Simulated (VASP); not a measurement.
# B16N16O (a cell with a defect) in VASP: notebook, part 2 of 2

VASP 6.6.1. The steps go on from the part before.

**4. Single point, PBE**

Contents of INCAR:

```
PREC     = Accurate       # precision mode
ENCUT    = 520            # plane-wave cutoff, eV
EDIFF    = 1E-6           # SCF threshold, eV
ISMEAR   = -1             # smearing method
SIGMA    = 0.01           # smearing width, eV
LREAL    = Auto         
LASPH    = True           # aspherical terms in the spheres
NELM     = 120            # most SCF steps
ALGO     = Normal         # electronic algorithm
ISIF     = 2              # what is computed and relaxed
LWAVE    = False          # write WAVECAR
LCHARG   = False          # write CHGCAR
GGA      = PE             # functional
NBANDS   = 89             # bands
GGA_COMPAT= False
```

Contents of KPOINTS:

```
Automatic mesh
0
Gamma
  1 1 1
  0.25 0.25 0.25
```

Contents of POSCAR:

```
B16N16O
1.0
   -3.6241103800      3.6241103800     -3.6241103800
    3.6241103800      3.6241103800      3.6241103800
    3.6241103800     -3.6241103800     -3.6241103800
B N O
16 16 1
Direct
   -0.0204650224      0.0235214966      0.0216566251
    0.0024050040      0.2432791520      0.7473049151
    0.0004056168      0.4972171957      0.4908421139
    0.0047360588      0.7541293486      0.2408704229
    0.2640515602     -0.0151644112      0.7183110411
    0.2566061467      0.2593888986      0.5120293825
    0.2569069102      0.5114979417      0.2515069643
    0.2664325583      0.7170518355     -0.0283004625
    0.5125688252      0.0063078929      0.4916783191
    0.5064691214      0.2815339195      0.2795817163
    0.5149153321      0.4939695021      0.0015766628
    0.5160441609      0.7503113081      0.7452800044
    0.7456712728      0.0012605852      0.2518200067
    0.7497201286      0.2556170764     -0.0039361384
    0.7687750118      0.5094312276      0.7589458409
    0.7656742508      0.7596004844      0.5014364380
   -0.0069812995      0.0121685035      0.2641895250
   -0.0011991908      0.2633490429      0.0049112743
    0.0034229090      0.4838907528      0.7382017156
    0.0035811547      0.7457310116      0.4804105884
    0.2937200826     -0.0668399896     -0.0719024733
    0.2591219366      0.2444426099      0.7564158407
    0.2577861605      0.5054204502      0.5002648402
    0.2603772791      0.7572393532      0.2380774616
    0.5167993807     -0.0009058775      0.7312034464
    0.5159449641      0.2701812024      0.5191185706
    0.5103376570      0.5106556661      0.2578082349
    0.5184637892      0.7326395230     -0.0066718442
    0.7557180143      0.0006585064      0.4977155249
    0.7404156382      0.2513015346      0.2459140055
    0.7611054054      0.5035648224     -0.0007181073
    0.7738136276      0.7634567411      0.7583528678
    0.2320959937      0.0592625438      0.0946484693
```

Potentials or basis: VASP PAW PBE potentials, release 64 (B, N, O).

On the command line:

```sh
cat potpaw_PBE.64/B/POTCAR potpaw_PBE.64/N/POTCAR potpaw_PBE.64/O/POTCAR > POTCAR
mpirun -np 1 vasp_std > vasp.out
```

OUTCAR:

```text
PREC = Accurate
   ENCUT = 520
   EDIFF = 1E-6
   ISMEAR = -1
   LREAL = Auto
   LASPH = True
   NELM = 120
   ISIF = 2
   GGA = PE

 ion  position               nearest neighbor table
   1  0.980  0.024  0.022-  33 1.41  18 1.51  17 1.52  32 1.56
   2  0.002  0.243  0.747-  19 1.53  29 1.55  18 1.59  22 1.59
   3  0.000  0.497  0.491-  30 1.57  19 1.58  20 1.58  23 1.58
   4  0.005  0.754  0.241-  20 1.52  31 1.54  24 1.60  17 1.61
[... 346 lines left out ...]
  -------------------------------------------------------------------------------------
  Total       41.1024420     15.4666231     18.0342121     -4.2102159     -1.0903642      2.5408387
  in kB      345.8708539    130.1493020    151.7551765    -35.4283323     -9.1752504     21.3807750
  external PRESSURE =     209.2584442 kB  Pullay stress =       0.0000000 kB

 VOLUME and BASIS-vectors are now :
 -----------------------------------------------------------------------------
  energy-cutoff  :      520.00
  volume of cell :      190.40
      direct lattice vectors                 reciprocal lattice vectors
    -3.624110380  3.624110380 -3.624110380     0.000000000  0.137964893 -0.137964893
     3.624110380  3.624110380  3.624110380     0.137964893  0.137964893  0.000000000
     3.624110380 -3.624110380 -3.624110380     0.137964893  0.000000000 -0.137964893

 POSITION                                       TOTAL-FORCE (eV/Angst)
 -----------------------------------------------------------------------------------
     -3.38621      3.55670     -3.54318        -0.702817      0.012112     -0.092229
      3.58127     -1.81793     -1.83536        -0.010968      0.031843     -0.018031
      3.57937      0.02457      0.02163        -0.023419      0.029272     -0.170893
      3.58883      1.87727      1.84294        -0.026381     -0.092220     -0.053622
      5.21544      1.92287      0.00896         0.250169     -0.306680      0.051468
      1.86574      0.01437     -1.84557        -0.247715      0.009074      0.060692
[... 25 lines left out ...]
      2.71082      2.82288     -2.78589        -0.098329     -0.297920      0.191397
     -0.28335      0.71290     -0.96938         0.662588      2.360942      0.092406
 -----------------------------------------------------------------------------------
    total drift:                               -0.001675     -0.000245     -0.002441

  FREE ENERGIE OF THE ION-ELECTRON SYSTEM (eV)
  ---------------------------------------------------
  free  energy   TOTEN  =      -276.4047546149 eV

  energy  without entropy=     -276.4047546149  energy(sigma->0) =     -276.40475461
```

Wall time 2 min (1 thread of Intel Xeon 8259CL, shared host); peak memory 0.33 GiB.

Results:

| Property | Result |
| --- | --- |
| Free energy | -276.4048 eV |
| Pressure | 20.9 GPa |
| Largest force | 2.454 eV/Å |
| Band gap on the k mesh | 5.00 eV |

Forces on the atoms (eV/Å):
```
B   -0.703  0.012 -0.092
B   -0.011  0.032 -0.018
B   -0.023  0.029 -0.171
B   -0.026 -0.092 -0.054
B    0.250 -0.307  0.051
B   -0.248  0.009  0.061
B   -0.031 -0.014  0.035
B    0.422 -0.183  0.121
B    0.035 -0.239 -0.114
B   -0.533 -0.014 -0.946
B    0.143  0.079  0.231
B    0.069 -0.143  0.097
B   -0.216  0.077 -0.134
B   -0.102 -0.080 -0.090
B   -0.045 -0.136  0.021
B    0.019 -0.077  0.029
N   -0.409  0.111 -0.089
N   -0.239 -0.033 -0.062
N    0.078 -0.035  0.004
N    0.022 -0.140 -0.053
N    0.615 -0.846  0.653
N   -0.048  0.058  0.175
N   -0.106 -0.032 -0.015
N    0.111 -0.200 -0.009
N    0.204 -0.297 -0.059
N   -0.219 -0.188 -0.148
N    0.391  0.484  0.425
N    0.227  0.083  0.271
N    0.023  0.017 -0.052
N   -0.222  0.112 -0.370
N    0.007 -0.108  0.017
N   -0.098 -0.298  0.191
O    0.663  2.361  0.092
```

Caveat: the k points lie up to 1.23 Å⁻¹ apart, too coarse for converged energies, forces and pressures.
